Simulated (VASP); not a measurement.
# Quasiparticle energies of NaCl in VASP

How does the gap of NaCl change from the starting functional to GW? The cell is of the rock-salt type, one of the forms listed for this formula. The start is a cell from a database of measured crystal structures.

Main program and level: VASP 6.6.1; PBE; plane waves and PAW (Cl_GW, Na_sv_GW), in the first sound run; inputs show where later runs differ.

The database entry behind the starting cell differs from later determinations by our own check (an axis about 0.4 % short against later determinations), so it need not match the best structure at ambient conditions.

**1. Starting point**

It takes space group Fm-3m (No. 225, cubic). Conventional cell: a = 5.620 Å, b = 5.620 Å, c = 5.620 Å, α = 90.00°, β = 90.00°, γ = 90.00°. Nearest to Cl lie 6 Na at 2.81 Å. Nearest to Na lie 6 Cl at 2.81 Å. Farther neighbours and most contacts between anions are not listed.

As a file:

```xyz
2
Lattice="0.0000 2.8100 2.8100 2.8100 0.0000 2.8100 2.8100 2.8100 0.0000" Properties=species:S:1:pos:R:3 pbc="T T T"
Cl    2.8100    2.8100    2.8100
Na    0.0000    0.0000    0.0000
```

**2. Ground state**

The orbitals come from a self-consistent PBE run with a tight EDIFF and a narrow smearing. KPOINTS_OPT adds the bands along a path, which shows whether the mesh holds the band edges.

File INCAR:

```
SYSTEM = NaCl
PREC = Accurate
ENCUT = 400
EDIFF = 1E-08
NELM = 100
ISMEAR = 0
SIGMA = 0.01
LREAL = .FALSE.
ALGO = Normal
GGA = PE
NBANDS = 14
LORBIT = 11
LWAVE = .TRUE.
LCHARG = .FALSE.
KPAR = 8
```

File POSCAR:

```
NaCl
1.0
    0.0000000000      2.8100000000      2.8100000000
    2.8100000000      0.0000000000      2.8100000000
    2.8100000000      2.8100000000      0.0000000000
Cl Na
1 1
Direct
    0.5000000000      0.5000000000      0.5000000000
    0.0000000000      0.0000000000      0.0000000000
```

File KPOINTS:

```
Automatic mesh
0
Gamma
4 4 4
0 0 0
```

File KPOINTS_OPT:

```
Line mode
12
Line-mode
Reciprocal
  0.00000000   0.00000000   0.00000000 GAMMA
  0.50000000   0.00000000   0.50000000 X

  0.50000000   0.00000000   0.50000000 X
  0.50000000   0.25000000   0.75000000 W

  0.50000000   0.25000000   0.75000000 W
  0.37500000   0.37500000   0.75000000 K

  0.37500000   0.37500000   0.75000000 K
  0.00000000   0.00000000   0.00000000 GAMMA

  0.00000000   0.00000000   0.00000000 GAMMA
  0.50000000   0.50000000   0.50000000 L

  0.50000000   0.50000000   0.50000000 L
  0.62500000   0.25000000   0.62500000 U

  0.62500000   0.25000000   0.62500000 U
  0.50000000   0.25000000   0.75000000 W

  0.50000000   0.25000000   0.75000000 W
  0.50000000   0.50000000   0.50000000 L

  0.50000000   0.50000000   0.50000000 L
  0.37500000   0.37500000   0.75000000 K

  0.62500000   0.25000000   0.62500000 U
  0.50000000   0.00000000   0.50000000 X
```

Potentials, in the order of the species: Cl_GW and Na_sv_GW (PBE family, release 64).

The run is started by

```sh
mpirun -np 8 vasp_std
```

The program printed:

```text
[banner, memory and clock lines left out]
running    8 mpi-ranks, on    1 nodes
 distrk:  each k-point on    1 cores,    8 groups
 distr:  one band on    1 cores,    1 groups

 POSCAR found type information on POSCAR ClNa
 POSCAR found :  2 types and       2 ions
|                                                                             |
|           W    W    AA    RRRRR   N    N  II  N    N   GGGG   !!!           |
|           W    W   A  A   R    R  NN   N  II  NN   N  G    G  !!!           |
|           W    W  A    A  R    R  N N  N  II  N N  N  G       !!!           |
|           W WW W  AAAAAA  RRRRR   N  N N  II  N  N N  G  GGG   !            |
|           WW  WW  A    A  R   R   N   NN  II  N   NN  G    G                |
|           W    W  A    A  R    R  N    N  II  N    N   GGGG   !!!           |
|                                                                             |
|     For optimal performance we recommend to set                             |
|       NCORE = 2 up to number-of-cores-per-socket                            |
|     NCORE specifies how many cores store one orbital (NPAR=cpu/NCORE).      |
|     This setting can greatly improve the performance of VASP for DFT.       |
|     The default, NCORE=1 might be grossly inefficient on modern             |
|     multi-core architectures or massively parallel machines. Do your        |
|     Unfortunately you need to use the default for GW and RPA                |
|     calculations (for HF NCORE is supported but not extensively tested      |
|     yet).                                                                   |
|                                                                             |

 LDA part: xc-table for (Slater+PW92), standard interpolation
 POSCAR, INCAR and KPOINTS ok, starting setup
 FFT: planning ... GRIDC
 FFT: planning ... GRID_SOFT
 FFT: planning ... GRID
 WAVECAR not read
 entering main loop
       N       E                     dE             d eps       ncg     rms          rms(c)
DAV:   1     0.118091457507E+03    0.11809E+03   -0.65767E+03   224   0.880E+02
DAV:   2    -0.304373950629E+01   -0.12114E+03   -0.11320E+03   266   0.283E+02
DAV:   3    -0.881182968291E+01   -0.57681E+01   -0.57270E+01   284   0.605E+01
DAV:   4    -0.897668170786E+01   -0.16485E+00   -0.16471E+00   320   0.107E+01
DAV:   5    -0.898341704483E+01   -0.67353E-02   -0.67347E-02   284   0.216E+00    0.159E+00
DAV:   6    -0.884954670655E+01    0.13387E+00   -0.18180E-01   296   0.344E+00    0.760E-01
DAV:   7    -0.884257579094E+01    0.69709E-02   -0.53498E-02   310   0.152E+00    0.401E-01
DAV:   8    -0.884806312435E+01   -0.54873E-02   -0.79973E-03   248   0.874E-01    0.486E-02
DAV:   9    -0.884808844400E+01   -0.25320E-04   -0.20645E-04   284   0.169E-01    0.231E-02
DAV:  10    -0.884816221047E+01   -0.73766E-04   -0.74024E-05   254   0.573E-02    0.235E-03
DAV:  11    -0.884816383300E+01   -0.16225E-05   -0.28570E-06   278   0.135E-02    0.117E-03
DAV:  12    -0.884816414223E+01   -0.30923E-06   -0.63518E-07   278   0.578E-03    0.114E-03
DAV:  13    -0.884816405648E+01    0.85753E-07   -0.96640E-08   272   0.297E-03    0.561E-05
DAV:  14    -0.884816402683E+01    0.29643E-07   -0.21922E-09   196   0.468E-04    0.211E-05
DAV:  15    -0.884816402341E+01    0.34204E-08   -0.54118E-10   148   0.321E-04
   1 F= -.88481640E+01 E0= -.88481640E+01  d E =-.247668E-19
 Start KPOINTS_OPT (optional k-point list driver)
k-point batch [1-8\120]
       N       E                     dE             ncg
DAV:   1    -0.106092679967E+04   -0.20125E+04      224
DAV:   2    -0.206176864037E+04   -0.10008E+04      272
DAV:   3    -0.210790032283E+04   -0.46132E+02      302
DAV:   4    -0.210912409519E+04   -0.12238E+01      312
DAV:   5    -0.210913403107E+04   -0.99359E-02      284
DAV:   6    -0.210913448152E+04   -0.45045E-03      318
DAV:   7    -0.210913448523E+04   -0.37080E-05      296
DAV:   8    -0.210913448533E+04   -0.99362E-07      306
DAV:   9    -0.210913448533E+04   -0.13415E-08      232
[...]
k-point batch [113-120\120]
       N       E                     dE             ncg
DAV:   1    -0.117549193960E+04   -0.55569E+04      230
DAV:   2    -0.209455919802E+04   -0.91907E+03      266
DAV:   3    -0.213512172776E+04   -0.40563E+02      284
DAV:   4    -0.213627840744E+04   -0.11567E+01      334
DAV:   5    -0.213629214457E+04   -0.13737E-01      296
DAV:   6    -0.213629303415E+04   -0.88958E-03      354
DAV:   7    -0.213629304130E+04   -0.71510E-05      296
DAV:   8    -0.213629304151E+04   -0.20333E-06      354
DAV:   9    -0.213629304151E+04   -0.20000E-08      232
 writing wavefunctions
```

Elapsed: 4.2 s, on 8 MPI ranks of Intel Xeon 6975P-C (Granite Rapids), shared host; peak memory 1.2 GiB.

The logs omit lines about the potential files and the build; timing stands in the text.

From OUTCAR (step 2):

```text
ion  position               nearest neighbor table
   1  0.500  0.500  0.500-
   2  0.000  0.000  0.000-

  LATTYP: Found a face centered cubic cell.
 ALAT       =     5.6200000000

 Subroutine GETGRP returns: Found 48 space group operations
 (whereof 48 operations were pure point group operations)

The static configuration has the point symmetry O_h .

 Found      8 irreducible k-points:

   k-points           NKPTS =      8   k-points in BZ     NKDIM =      8   number of bands    NBANDS=     14

   dimension x,y,z NGX =    28 NGY =   28 NGZ =   28
   dimension x,y,z NGXF=    56 NGYF=   56 NGZF=   56

   ENCUT  =  400.0 eV  29.40 Ry    5.42 a.u.   6.48  6.48  6.48*2*pi/ulx,y,z

   NELECT =      16.0000    total number of electrons

 k-points in reciprocal lattice and weights: Automatic mesh
   0.00000000  0.00000000  0.00000000       0.016
   0.25000000  0.00000000  0.00000000       0.125
   0.50000000  0.00000000  0.00000000       0.062
   0.25000000  0.25000000  0.00000000       0.094
   0.50000000  0.25000000  0.00000000       0.375
  -0.25000000  0.25000000  0.00000000       0.188
   0.50000000  0.50000000  0.00000000       0.047
  -0.25000000  0.50000000  0.25000000       0.094

 average (electrostatic) potential at core
       1 -84.2139       2 -55.7859

 E-fermi :  -0.8123

 k-point     1 :       0.0000    0.0000    0.0000
  band No.  band energies     occupation
    ...
      4     -21.6731      2.00000
      5     -13.5558      2.00000
      6      -0.8730      2.00000
      7      -0.8730      2.00000
      8      -0.8730      2.00000
      9       4.2815      0.00000
     10      10.1751      0.00000
     11      10.1751      0.00000
     12      10.1751      0.00000
     13      12.2617      0.00000
    ...

 k-point     2 :       0.2500    0.0000    0.0000
  band No.  band energies     occupation
    ...
      4     -21.6749      2.00000
      5     -13.3884      2.00000
      6      -1.9850      2.00000
      7      -1.0117      2.00000
      8      -1.0117      2.00000
      9       5.7544      0.00000
     10       9.1314      0.00000
     11      10.4585      0.00000
     12      10.4585      0.00000
     13      12.2570      0.00000
    ...

 k-point     3 :       0.5000    0.0000    0.0000
  band No.  band energies     occupation
    ...
      4     -21.6757      2.00000
      5     -13.2109      2.00000
      6      -2.8255      2.00000
      7      -1.1421      2.00000
      8      -1.1421      2.00000
      9       6.4052      0.00000
     10       9.8502      0.00000
     11      10.0443      0.00000
     12      10.0443      0.00000
     13      14.2147      0.00000
    ...

  Total        0.0220800      0.0220800      0.0220800     -0.0000000     -0.0000000      0.0000000
  in kB        0.7971872      0.7971872      0.7971872     -0.0000000     -0.0000000      0.0000000
  external PRESSURE =       0.7971872 kB  Pullay stress =       0.0000000 kB

  energy-cutoff  :      400.00
  volume of cell :       44.38
      direct lattice vectors                 reciprocal lattice vectors
     0.000000000  2.810000000  2.810000000    -0.177935943  0.177935943  0.177935943
     2.810000000  0.000000000  2.810000000     0.177935943 -0.177935943  0.177935943
     2.810000000  2.810000000  0.000000000     0.177935943  0.177935943 -0.177935943

 POSITION                                       TOTAL-FORCE (eV/Angst)
 -----------------------------------------------------------------------------------
      2.81000      2.81000      2.81000         0.000000      0.000000      0.000000
      0.00000      0.00000      0.00000        -0.000000     -0.000000     -0.000000
 -----------------------------------------------------------------------------------
    total drift:                                0.000000      0.000000      0.000000

  FREE ENERGIE OF THE ION-ELECTRON SYSTEM (eV)
  ---------------------------------------------------
  free  energy   TOTEN  =        -8.8481640234 eV

  energy  without entropy=       -8.8481640234  energy(sigma->0) =       -8.84816402

 total charge
# of ion       s       p       d       tot
------------------------------------------
    1        1.569   3.538   0.002   5.109
    2        2.002   5.984   0.016   8.002
--------------------------------------------------
tot          3.571   9.522   0.018  13.111

[... 3 further parts left out ...]
```

Numbers from this step:

```yaml
free_energy_toten: -8.848 eV
fermi_energy: -0.8123 eV
pressure: 0.07972 GPa
least_gap_on_mesh_and_path: 5.155 eV
least_direct_gap_on_mesh_and_path: 5.155 eV
```

The highest empty bands on the path are converged less tightly, to about 0.1 eV. Electronic bands along the path, in eV, zero at the valence-band top; v1 is the highest filled band, c1 the lowest empty one:

| point | v3 | v2 | v1 | c1 | c2 | c3 | c4 |
| --- | --- | --- | --- | --- | --- | --- | --- |
| Γ | 0.00 | 0.00 | 0.00 | 5.15 | 11.05 | 11.05 | 11.05 |
| 0.45 of the way | -0.96 | -0.28 | -0.28 | 6.90 | 9.28 | 11.04 | 12.19 |
| X | -1.69 | -0.61 | -0.61 | 7.56 | 8.04 | 11.40 | 14.88 |
| 0.45 of the way | -1.58 | -0.77 | -0.68 | 7.99 | 8.45 | 10.97 | 12.94 |
| W | -1.21 | -1.21 | -0.76 | 8.85 | 9.70 | 9.70 | 11.37 |
| 0.55 of the way | -1.38 | -1.12 | -0.61 | 8.51 | 9.12 | 10.36 | 12.02 |
| K | -1.43 | -1.13 | -0.50 | 8.24 | 9.04 | 10.59 | 12.74 |
| 0.45 of the way | -1.33 | -0.56 | -0.19 | 7.59 | 9.64 | 10.55 | 11.79 |
| Γ | 0.00 | 0.00 | 0.00 | 5.15 | 11.05 | 11.05 | 11.05 |
| 0.45 of the way | -0.98 | -0.12 | -0.12 | 6.46 | 10.05 | 11.36 | 11.36 |
| L | -1.95 | -0.27 | -0.27 | 7.28 | 10.72 | 10.92 | 10.92 |
| 0.55 of the way | -1.70 | -0.76 | -0.37 | 8.18 | 9.67 | 10.37 | 11.66 |
| U | -1.43 | -1.13 | -0.50 | 8.24 | 9.04 | 10.59 | 12.74 |
| 0.55 of the way | -1.36 | -1.12 | -0.65 | 8.61 | 9.17 | 10.26 | 11.85 |
| W | -1.21 | -1.21 | -0.76 | 8.85 | 9.70 | 9.70 | 11.37 |
| 0.45 of the way | -1.63 | -0.84 | -0.45 | 8.50 | 9.44 | 10.20 | 11.77 |
| L | -1.95 | -0.27 | -0.27 | 7.28 | 10.72 | 10.92 | 10.92 |
| 0.45 of the way | -1.78 | -0.63 | -0.35 | 7.97 | 9.88 | 10.50 | 11.45 |
| K | -1.43 | -1.13 | -0.50 | 8.24 | 9.04 | 10.59 | 12.74 |
| jump to U | -1.43 | -1.13 | -0.50 | 8.24 | 9.04 | 10.59 | 12.74 |
| 0.45 of the way | -1.61 | -0.80 | -0.57 | 7.83 | 8.37 | 11.10 | 13.61 |
| X | -1.69 | -0.61 | -0.61 | 7.56 | 8.04 | 11.40 | 14.88 |

Of the projections kept (Cl, Na), the largest for each band there; the rest of the weight can lie on other orbitals:

| point | v3 | v2 | v1 | c1 | c2 | c3 | c4 |
| --- | --- | --- | --- | --- | --- | --- | --- |
| Γ | Cl 0.99 | Cl 0.99 | Cl 0.99 | Cl 0.85 | Cl 0.79 | Cl 0.79 | Cl 0.79 |
| X | Cl 0.95 | Cl 0.97 | Cl 0.97 | Cl 0.70 | Cl 0.73 | Cl 0.81 | Cl 0.50 |
| W | Cl 0.96 | Cl 0.96 | Cl 0.99 | Cl 0.78 | Cl 0.83 | Cl 0.83 | Na 0.52 |
| K | Cl 0.95 | Cl 0.98 | Cl 0.98 | Cl 0.64 | Cl 0.85 | Cl 0.83 | Cl 0.60 |
| Γ | Cl 0.99 | Cl 0.99 | Cl 0.99 | Cl 0.85 | Cl 0.79 | Cl 0.79 | Cl 0.79 |
| L | Cl 0.98 | Cl 0.99 | Cl 0.99 | Cl 0.60 | Cl 0.90 | Cl 0.58 | Cl 0.58 |

The electronic bands as a text plot (rows in eV, shown from -2.0 to 10.9 only):

```
   10.6 |++  +++    +   ++   +  ++ ++   +++++  ++     +++++  ++
   10.1 |  +         + +  + +  +     +++   ++++  +  +++   +++
    9.6 |   +        ++   +++++              +   +++ +     ++
    9.0 |    +      ++++++                    +++ +++        +
    8.5 |     ++   ++  +++++                 +++++          ++++
    8.0 |      +++++        +               +        ++   ++  +++
    7.4 |    ++ +++          +          ++++           +++      +
    6.9 |                     +       ++
    6.4 |   +                        +
    5.8 |  +                   ++   +
    5.3 |++                      +++
    4.8 |
    4.2 |
    3.7 |
    3.1 |
    2.6 |
    2.1 |
    1.5 |
    1.0 |
    0.5 |
   -0.1 |****              *****************           ****
   -0.6 |  **************** ****    **     *************  *******
   -1.1 |    **     ******** **       *      ********       ***
   -1.7 |      ******   *****          *********    ********* ***
         Γ       X    W  K        Γ      L     U  W     L   K|U X
```

The cell has a gap of 5.15 eV on mesh and path.

**3. Empty bands, functional PBE**

The next step needs empty bands that the ground-state run didn't converge, so the Hamiltonian is diagonalised exactly for NBANDS bands, in a single step. LOPTICS writes the k-derivatives of the orbitals (WAVEDER), which give the long-wavelength limit of the screening.

File INCAR:

```
SYSTEM = NaCl
PREC = Accurate
ENCUT = 400
ISMEAR = 0
SIGMA = 0.01
LREAL = .FALSE.
GGA = PE
NBANDS = 288
ALGO = Exact
NELM = 1
LWAVE = .TRUE.
LCHARG = .FALSE.
LOPTICS = .TRUE.
NEDOS = 1000
CSHIFT = 0.1
```

POSCAR is that of step 2.

KPOINTS is that of step 2.

The run is started by

```sh
mpirun -np 8 vasp_std
```

The program printed:

```text
[banner, memory and clock lines left out]
running    8 mpi-ranks, on    1 nodes
 distrk:  each k-point on    8 cores,    1 groups
 distr:  one band on    1 cores,    8 groups

 POSCAR found type information on POSCAR ClNa
 POSCAR found :  2 types and       2 ions
 [... a notice as in an earlier step ...]

 LDA part: xc-table for (Slater+PW92), standard interpolation
 found WAVECAR, reading the header
  number of bands has changed, file:    14 present:   288
  trying to continue reading WAVECAR, but it might fail
 POSCAR, INCAR and KPOINTS ok, starting setup
 FFT: planning ... GRIDC
 FFT: planning ... GRID_SOFT
 FFT: planning ... GRID
 reading WAVECAR
 random initialization beyond band           14
 the WAVECAR file was read successfully
 initial charge from wavefunction
 entering main loop
       N       E                     dE             d eps       ncg     rms          rms(c)
DIA:   1    -0.884816402611E+01   -0.88482E+01    0.00000E+00     0   0.000E+00
   1 F= -.88481640E+01 E0= -.88481640E+01  d E =-.369111E-94
 writing wavefunctions
 optical routines
 imaginary and real dielectric function
 recalculating local potential from charge density
 direction            1
 direction            2
 direction            3
```

Run time: 2.6 s. Hardware: 8 MPI ranks; peak memory 1.1 GiB.

OUTCAR, selected parts (step 3):

```text
The static configuration has the point symmetry O_h .

 Found      8 irreducible k-points:

   k-points           NKPTS =      8   k-points in BZ     NKDIM =      8   number of bands    NBANDS=    288

   NELECT =      16.0000    total number of electrons

 E-fermi :  -0.7284

  Total        0.0215070      0.0215070      0.0215070     -0.0000000     -0.0000000      0.0000000
  in kB        0.7764991      0.7764991      0.7764991     -0.0000000     -0.0000000      0.0000000
  external PRESSURE =       0.7764991 kB  Pullay stress =       0.0000000 kB

 POSITION                                       TOTAL-FORCE (eV/Angst)
 -----------------------------------------------------------------------------------
      2.81000      2.81000      2.81000        -0.000000     -0.000000     -0.000000
      0.00000      0.00000      0.00000         0.000000      0.000000      0.000000
 -----------------------------------------------------------------------------------
    total drift:                                0.000000      0.000000      0.000000

  FREE ENERGIE OF THE ION-ELECTRON SYSTEM (eV)
  ---------------------------------------------------
  free  energy   TOTEN  =        -8.8481640261 eV

  energy  without entropy=       -8.8481640261  energy(sigma->0) =       -8.84816403

 plasma frequency squared (from intraband transitions) (eV^2)
  --------------------------------------------------------------------------------------
       0.000      -0.000       0.000
      -0.000       0.000      -0.000
       0.000      -0.000       0.000

[... 14 parts as in an earlier step ...]
```

The gap is read on the k-mesh alone, so it is an upper bound where the band edges lie off the mesh.

A gap read on the k-mesh alone can miss the band edges.

Numbers from this step:

| Quantity | Value |
| --- | --- |
| gap on the k-mesh | 5.155 eV |
| least direct gap on the k-mesh | 5.155 eV |

WAVECAR now holds 288 bands for 16 electrons. Its independent-particle dielectric tensor has xx, yy, zz = 2.8, 2.8, 2.8 on this mesh, which isn't tested for convergence in mesh or bands and lacks local fields.

(Part 1 of 5 ends here.)

[Lines on the potential files, build, host, timing and source positions are cut from VASP's logs without a mark.]

[Logs are printed without paths, hosts, clocks, repeated set-up lines and the standing remarks that a program may print on its own settings, such as how far it seeks lower states.]

[Hosts, paths, dates, database ids (printed as entryN), source tags and the programs' standing remarks are cut or masked in the printed files.]

[Pressures printed for these runs are not shown converged in the cutoff: they can be off by several GPa and have the wrong sign.]

[In band tables of VASP the shares of atoms and orbitals are scaled to a sum of 1 inside the atoms' spheres.]
